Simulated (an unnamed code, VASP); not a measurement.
# Cross-check of AlCr2 between VASP and the unnamed code

Wanted: the spread between two codes on one cell, functional and k mesh. The cell comes out of the VASP series on this material, whose earlier steps may have relaxed, scaled or displaced it; both programs get it as it stands.

Method: plane waves, with VASP 6.6.1 beside it; relaxation of cell and atoms at LDA and relaxation of cell and atoms at PBE, in the unnamed code.

**1. The starting structure**

The structure is tetragonal, space group I4/mmm (No. 139). Conventional cell: a = 2.894 Å, b = 2.894 Å, c = 8.498 Å, α = 90.00°, β = 90.00°, γ = 90.00°. Nearest to Cr lie 4 Cr at 2.33 Å and 5 Al at 2.58 to 2.68 Å. Nearest to Al lie 10 Cr at 2.58 to 2.68 Å. Farther neighbours are not listed.

As a file:

```cif
data_structure
_symmetry_space_group_name_H-M 'P 1'
_symmetry_Int_Tables_number 1
_cell_length_a 4.7158
_cell_length_b 4.7158
_cell_length_c 4.7158
_cell_angle_alpha 144.267
_cell_angle_beta 144.267
_cell_angle_gamma 51.429
_cell_volume 35.58
loop_
_atom_site_label
_atom_site_type_symbol
_atom_site_fract_x
_atom_site_fract_y
_atom_site_fract_z
_atom_site_occupancy
Cr1 Cr 0.68487 0.68487 0.00000 1
Cr2 Cr 0.31513 0.31513 0.00000 1
Al3 Al 0.00000 0.00000 0.00000 1
```

**2. The unnamed code: relaxation of cell and atoms, LDA**

The unnamed code runs on its default PAW (the set named soft_2) files.

The relaxed volume is the usual yardstick between codes: its relative difference is about their pressure difference at one cell divided by the bulk modulus.

Input file input.yaml:

```yaml
crystal:
  lattice:
    - [-1.4468204372, 1.4468204372, 4.2487646221]
    - [1.4468204372, -1.4468204372, 4.2487646221]
    - [1.4468204372, 1.4468204372, -4.2487646221]
  atoms:
    - { symbol: Cr, position: [0.6848721919, 0.6848721919, 0.0], spin: 3.0 }
    - { symbol: Cr, position: [0.3151278081, 0.3151278081, 0.0], spin: -3.0 }
    - { symbol: Al, position: [0.0, 0.0, 0.0] }
hamiltonian:
  xc: lda
  pseudopotentials: { kind: paw }
magnetization:
  spin_polarized: true
kpoints:
  mp_grid: { grid: [16, 16, 16] }
scf:
  occupations: { method: methfessel_paxton, width: 0.15 }
relax:
  f_tol: 0.01
  max_steps: 60
  cell: { stress_tol: 0.05 }
output:
  forces: true
  stress: true
```

Started as:

```console
> dft run input.yaml --threads 4 --pin off --max-ram 9216MiB --backend cpu --events-out ev --progress --plain --runs-dir out
```

Numbers of over 12 decimals in the logs are rounded to 6 here.

What it wrote:

```text
basis.fft_grid_basis auto: the FFT boxes are laid along the combinations [[1, 0, 1], [0, 1, 1], [0, 0, 1]] of the cell's own vectors, 2.894, 2.894 and 4.716 Å long. The dense box has 20×20×32 points. Along the cell's own vectors, as sized, it would have 32×32×32, 2.56 times as many. Of the 8 symmetry operations that the crystal satisfies within crystal.symmetry.tolerance (time reversal apart; of a slab, those that ke [...]
Engine: dft, aarch64-unknown-linux-gnu
Pseudopotentials: kind: paw
Pseudopotential: Cr, paw, valence charge 14, recommended cutoff 420 eV (normal), Cr.paw
Pseudopotential: Al, paw, valence charge 3, recommended cutoff 420 eV (normal), Al.paw
Functional definition: SPW92
  exchange = slater_x
  correlation = pw_c
Crystal: 3 atoms, lattice volume = 35.576 Å³
Basis set: ecut = 420 eV, 691 PW (Γ), FFT grids on a1+a3, a2+a3, a3
Bands: 23, of which v1, the nominal top of the filled ones, is band 16 counted from 1 (15 counted from 0)
Symmetry: 8 space group operations
Space group: I4mm (ITA 107), of the structure as read, at distance tolerance 3.3e-5 Å
Magnetic group: BNS 139.533 (UNI 1193), of the structure as read, at distance tolerance 3.3e-5 Å
k-points: 349 of 4096 (time reversal used)
Non-local potential: Cr, projectors of the file, l = 0: 3, l = 1: 2, l = 2: 3, l = 3: 1
Non-local potential: Al, projectors of the file, l = 0: 2, l = 1: 2, l = 2: 1
PAW form: soft (Blöchl's): semilocal exchange-correlation on the pseudo side does not see the compensation charge
PAW frozen core: Cr, regenerated for the run's functional, and the local potential with it (the file was generated under x = pbe(κ = 0.804, μ = 0.219515), c = pbe(β = 0.066725))
PAW frozen core: Al, regenerated for the run's functional, and the local potential with it (the file was generated under x = pbe(κ = 0.804, μ = 0.219515), c = pbe(β = 0.066725))
PAW one-centre angular grid: Cr, 590 points (default); XC on 64 Gauss nodes
PAW one-centre angular grid: Al, 110 points (default); XC on 64 Gauss nodes
Initial density: superposition of atomic densities (chi_scale 0.1, normalization cell)
Starting moments: Σ|m| = 6 μB on 2 of 3 sites
Starting magnetic order: antiferromagnet; an inversion exchanges its spin sublattices: spin-degenerate at every k-point
Initial wavefunctions: pseudopotential atomic-orbital guess
Functional: x = slater, c = lda
SCF iter   1: F=—  HF=-7162.488670 eV  |F-HF|=—  |Δ(HF+E_count)|=         —  Δρ=1.13e-1 (↑1.13e-1 ↓1.13e-1)  dr2=1.07e1  dr2_m=1.39e0  M=-0.000 μB ∫|m|=3.593 μB  β_m=0.30  ethr=3.10e-3  ⟨swp⟩=4.1  Hψ=60348  notcnv=0
Mixer restart at iter 1: flushing history
preconditioner: auto → Kerker (q_TF=auto, 2.666 Å⁻¹)  [metal: Δε(μ)=0.007 eV  Ē_g=7.339 eV  σ=0.150 eV  W_gap=0.03  n_scr=10 (ndim 8)  ℏωp=24.1 eV  f_vac=0.000  D(μ)=1.81/eV (n_scr^D=12)]
spin=Collinear: Kerker preconditioning applied to the charge; magnetization (m = ρ↑ − ρ↓) channel mixes plain (no charge-response kernel on spin).
SCF iter   2: F=—  HF=-7159.374927 eV  |F-HF|=—  |Δ(HF+E_count)|=    3.11e0  Δρ=6.00e-2 (↑6.00e-2 ↓6.00e-2)  dr2=2.66e0  dr2_m=5.15e-1  M=-0.000 μB ∫|m|=3.628 μB  β_m=0.44  ethr=3.10e-3  ⟨swp⟩=2.0  Hψ=34990  notcnv=0  defer=1330
SCF iter   3: F=—  HF=-7158.700557 eV  |F-HF|=—  |Δ(HF+E_count)|=   6.74e-1  Δρ=2.51e-2 (↑2.51e-2 ↓2.51e-2)  dr2=1.63e-1  dr2_m=1.54e-1  M=-0.000 μB ∫|m|=3.353 μB  β_m=0.72  ethr=3.10e-3  ⟨swp⟩=2.8  Hψ=30790  notcnv=0  defer=1352
SCF iter   4: F=—  HF=-7159.746243 eV  |F-HF|=—  |Δ(HF+E_count)|=         —  Δρ=7.85e-2 (↑7.85e-2 ↓7.85e-2)  dr2=4.69e-2  dr2_m=2.00e0  M=0.000 μB ∫|m|=1.048 μB  β_m=0.72  ethr=5.27e-4  ⟨swp⟩=2.5  Hψ=33355  notcnv=0  defer=1372
Mixer restart at iter 4: flushing history
SCF iter   5: F=—  HF=-7159.464806 eV  |F-HF|=—  |Δ(HF+E_count)|=   2.81e-1  Δρ=3.60e-2 (↑3.60e-2 ↓3.60e-2)  dr2=3.77e-2  dr2_m=4.18e-1  M=-0.000 μB ∫|m|=0.682 μB  β_m=0.86  ethr=1.51e-4  ⟨swp⟩=2.1  Hψ=28352  notcnv=0  defer=1368
SCF iter   6: F=—  HF=-7159.438870 eV  |F-HF|=—  |Δ(HF+E_count)|=   2.59e-2  Δρ=1.36e-2 (↑1.36e-2 ↓1.36e-2)  dr2=8.11e-2  dr2_m=3.38e-2  M=-0.000 μB ∫|m|=0.139 μB  β_m=0.67  ethr=1.22e-4  ⟨swp⟩=2.0  Hψ=32306  notcnv=0  defer=1352
SCF iter   7: F=—  HF=-7159.407485 eV  |F-HF|=—  |Δ(HF+E_count)|=   3.14e-2  Δρ=3.78e-3 (↑3.78e-3 ↓3.78e-3)  dr2=3.38e-4  dr2_m=4.54e-3  M=0.000 μB ∫|m|=0.092 μB  β_m=0.84  ethr=1.22e-4  ⟨swp⟩=2.0  Hψ=33082  notcnv=0  defer=1322
SCF iter   8: F=—  HF=-7159.407664 eV  |F-HF|=—  |Δ(HF+E_count)|=   1.79e-4  Δρ=4.62e-4 (↑4.62e-4 ↓4.62e-4)  dr2=3.48e-4  dr2_m=7.06e-6  M=-0.000 μB ∫|m|=0.006 μB  β_m=0.92  ethr=1.09e-6  ⟨swp⟩=2.2  Hψ=25536  notcnv=0  defer=1322
SCF iter   9: F=—  HF=-7159.407628 eV  |F-HF|=—  |Δ(HF+E_count)|=   3.66e-5  Δρ=5.79e-5 (↑5.79e-5 ↓5.75e-5)  dr2=7.09e-6  dr2_m=5.17e-7  M=0.000 μB ∫|m|=0.001 μB  β_m=0.96  ethr=1.09e-6  ⟨swp⟩=2.0  Hψ=20070  notcnv=0  defer=1322
SCF iter  10: F=—  HF=-7159.392765 eV  |F-HF|=—  |Δ(HF+E_count)|=         —  Δρ=7.97e-5 (↑7.79e-5 ↓7.97e-5)  dr2=2.86e-6  dr2_m=2.71e-7  M=-0.000 μB ∫|m|=0.003 μB  β_m=0.96  ethr=2.29e-8  ⟨swp⟩=2.1  Hψ=20202  notcnv=0  defer=1322
Mixer restart at iter 10: flushing history
iteration 10: the input's own smearing fills from here on; a Gaussian of 0.15 eV has filled iterations ahead of it
SCF iter  11: F=—  HF=-7159.392764 eV  |F-HF|=—  |Δ(HF+E_count)|=   6.33e-7  S|Δr|=    0.00e0  Δρ=5.26e-5 (↑5.26e-5 ↓3.13e-5)  dr2=1.78e-6  dr2_m=1.67e-7  M=0.000 μB ∫|m|=0.002 μB  β_m=0.95  ethr=9.22e-9  ⟨swp⟩=2.1  Hψ=20239  notcnv=0  defer=1322
SCF iter  12: F=—  HF=-7159.392765 eV  |F-HF|=—  |Δ(HF+E_count)|=   1.21e-6  S|Δr|=    0.00e0  Δρ=1.44e-4 (↑1.06e-4 ↓1.44e-4)  dr2=2.85e-5  dr2_m=1.20e-7  M=-0.000 μB ∫|m|=0.002 μB  β_m=0.64  ethr=5.75e-9  ⟨swp⟩=2.0  Hψ=24399  notcnv=0  defer=1322  recentre
SCF iter  13: F=—  HF=-7159.392764 eV  |F-HF|=—  |Δ(HF+E_count)|=   9.65e-7  S|Δr|=    0.00e0  Δρ=9.16e-5 (↑9.16e-5 ↓5.42e-5)  dr2=9.76e-6  dr2_m=1.16e-7  M=0.000 μB ∫|m|=0.002 μB  β_m=0.46  ethr=5.75e-9  ⟨swp⟩=2.8  Hψ=24206  notcnv=0  defer=1322
SCF iter  14: F=—  HF=-7159.392764 eV  |F-HF|=—  |Δ(HF+E_count)|=   4.14e-7  S|Δr|=    0.00e0  Δρ=2.18e-5 (↑1.29e-5 ↓2.18e-5)  dr2=6.37e-8  dr2_m=8.58e-8  M=-0.000 μB ∫|m|=0.002 μB  β_m=0.73  ethr=3.23e-10  ⟨swp⟩=2.8  Hψ=48305  notcnv=0
SCF iter  15: F=—  HF=-7159.392764 eV  |F-HF|=—  |Δ(HF+E_count)|=   8.47e-8  S|Δr|=    0.00e0  Δρ=8.16e-6 (↑8.16e-6 ↓7.84e-6)  dr2=3.79e-8  dr2_m=8.40e-9  M=0.000 μB ∫|m|=0.001 μB  β_m=0.87  ethr=2.06e-10  ⟨swp⟩=3.4  Hψ=41272  notcnv=0
SCF iter  16: F=—  HF=-7159.392764 eV  |F-HF|=—  |Δ(HF+E_count)|=   6.16e-9  S|Δr|=    0.00e0  Δρ=2.25e-6 (↑2.17e-6 ↓2.25e-6)  dr2=5.20e-9  dr2_m=3.67e-10  M=0.000 μB ∫|m|=0.000 μB  β_m=0.87  ethr=1.22e-10  ⟨swp⟩=3.0  Hψ=35054  notcnv=0
SCF iter  17: F=-7159.392764 eV  HF=-7159.392764 eV  |F-HF|=2.15e-10  |Δ(HF+E_count)|=   1.14e-9  S|Δr|=    0.00e0  Δρ=5.38e-7 (↑5.29e-7 ↓5.38e-7)  dr2=3.78e-10  dr2_m=2.31e-12  M=0.000 μB ∫|m|=0.000 μB  ethr=1.68e-11  ⟨swp⟩=2.8  Hψ=31770  notcnv=0
WARN: the starting moments were not kept: the SCF closed with an absolute magnetisation of 8.9e-6 μB, where they sum to 6 μB in size (2 sites). That is at most 0.1 of that sum. Measured as dr2_m measures the in/out step, that magnetisation stands 3.7e-11 eV from none, at or under the dr2_threshold of 1.0e-7 eV: it is no larger than a step whose dr2_m would equal this threshold. The system may hold no moment; this SCF [...]
SCF 1 converged in 17 iterations: F = -7159.392764 eV  dr2 = 3.78e-10
  greatest PAW one-centre occupation: 1.000 electrons in one spin orbital (limit 2), on the Cr atom at site 0 (counted from 0), in its partial waves of l = 0
relax step   1: F+E_penalty+E_count = -7159.39276385 eV  Δ(F+E_penalty+E_count) = +0.000e0 eV  max|allowed force component| = 1.834e-2 eV/Å  Δτ_max = 0.0000 Å  P = +0.067 GPa  Ω = 35.576 Å³  (17 SCF iters, dr2 threshold 1.00e-7 eV, accepted)
[...]
relax step   2: F+E_penalty+E_count = -7159.39276789 eV  Δ(F+E_penalty+E_count) = -4.037e-6 eV  max|allowed force component| = 1.518e-3 eV/Å  Δτ_max = 0.0006 Å  P = -0.001 GPa  Ω = 35.591 Å³  energy of the carried Pulay correction = -1.099e-5 eV  (9 SCF iters, dr2 threshold 2.10e-8 eV, accepted)
[...]
relax step   3: F+E_penalty+E_count = -7159.39277895 eV  Δ(F+E_penalty+E_count) = -1.106e-5 eV  max|allowed force component| = 1.521e-3 eV/Å  Δτ_max = 0.0000 Å  P = -0.001 GPa  Ω = 35.591 Å³  stress off target by 4.12e-2 GPa  SCF on the basis re-selected at this cell (its energy is not comparable with the rows above)  (5 SCF iters)
basis re-selected at this cell: Δ(F+E_penalty+E_count) = -1.106e-5 eV, ΔP = +0.001 GPa vs the last step (what re-selecting the basis moved, of the pressure what is left beyond the Pulay correction that the steps carried, after the strain that the cell walked since its last selection, with what the two solves' SCF thresholds leave and, on support functions, any second-order correction that the steps lacked; it is no m [...]
SCF converged after 5 iterations
Stability not checked: this state was not tested for a lower state beside it, because cold or Methfessel-Paxton smearing, or corrected tetrahedra, fill the levels in a way that the test cannot read (fill_not_monotonic; see scf.lower_state_search)
Magnetization: -0.0000 μB (15.5000 up, 15.5000 down)
Absolute magnetization: 0.0000 μB (∫|ρ↑−ρ↓|, with the PAW one-centre terms)
Spin contamination: 0.0000 ħ² per cell (⟨S²⟩ above its minimum at these occupations)
Per-site moments (μB) at R_I (Å): [(-8.265446632914924e-6, 0.959510), (8.249157732225278e-6, 0.959510), (1.016261666629991e-9, 1.064402)]
Free energy (F): -7159.392779 eV
Harris-Foulkes:  -7159.392779 eV  (|F-HF|=0.00e0)
Internal energy: -7159.390273 eV  (E = F + TS)
E sigma→0 (E₀):  -7159.392153 eV
Entropy (-TS):   -0.002506 eV (-0.835 meV/atom)
Fermi energy:    15.831297 eV
--- Per-component energies (eV) ---
  E_band       = -340.461638
  E_kinetic    = 718.608042
  E_local      = -3377.723358  (includes V_loc(G=0)·N_el)
  E_nonlocal   = 180.699087
  E_hartree    = 1508.354549
  E_xc         = -320.026094
  E_vxc        = -389.347882  (∫ρ·V_xc dr)
  E_paw        = -2728.259192  (= ΣΔE_a)
  E_vpaw       = -489.407284  (= ΣTr[D̂ρ^β])
  E_aug_tail   = 0.000629  (compensation charges beyond the density's cutoff)
  E_ewald      = -3141.829902
  E_core_change = 0.785966  (= ΣΔE_core)
  E_smearing   = -0.002506  (= −TS)
  E_closure    = -0.000000  (closes the sum)
  Σ components = -7159.392779   (vs F -7159.392779, Δ=0.00e0)
--- Forces (eV/Å), atoms counted from 1 ---
  atom   1  Cr     0.00000000     0.00000000     0.00152130
  atom   2  Cr    -0.00000000     0.00000000    -0.00152071
  atom   3  Al     0.00000000     0.00000000    -0.00000062
  max |Σ_I F_I| component: 3.68e-8 eV/Å
--- Stress (GPa, compression-positive) ---
       -0.021619       0.000000       0.000000
        0.000000      -0.021619       0.000000
        0.000000       0.000000       0.041155
  P = ⅓ Tr σ = -0.0007 GPa (-0.007 kbar)
--- Relaxed structure (2 steps of the walk, 2 accepted, 1 SCFs on fresh bases) ---
  F+E_penalty+E_count = -7159.39277895 eV   max|allowed force component| = 1.521e-3 eV/Å   (the final SCF, on the basis selected at the relaxed cell)
  cell:  # Å, volume = 35.5912 Å³
    - [-1.447056, 1.447056, 4.249244]
    - [1.447056, -1.447056, 4.249244]
    - [1.447056, 1.447056, -4.249244]
  atoms:
    - { symbol: Cr, position: [0.684943, 0.684943, 0] }
    - { symbol: Cr, position: [0.315057, 0.315057, 0] }
    - { symbol: Al, position: [4.443752667434179e-9, 4.443752667434179e-9, 0] }
```

It took 91 s on 4 threads of Arm Neoverse N1, shared host; peak memory 0.82 GiB.

(Continued in part 2 of 2.)

[Lines on the potential files, build, host, timing and source positions are cut from VASP's logs without a mark.]

[Logs are printed without paths, hosts, clocks, repeated set-up lines and the standing remarks that a program may print on its own settings, such as how far it seeks lower states.]

[Hosts, paths, dates, database ids (printed as entryN), source tags and the programs' standing remarks are cut or masked in the printed files.]
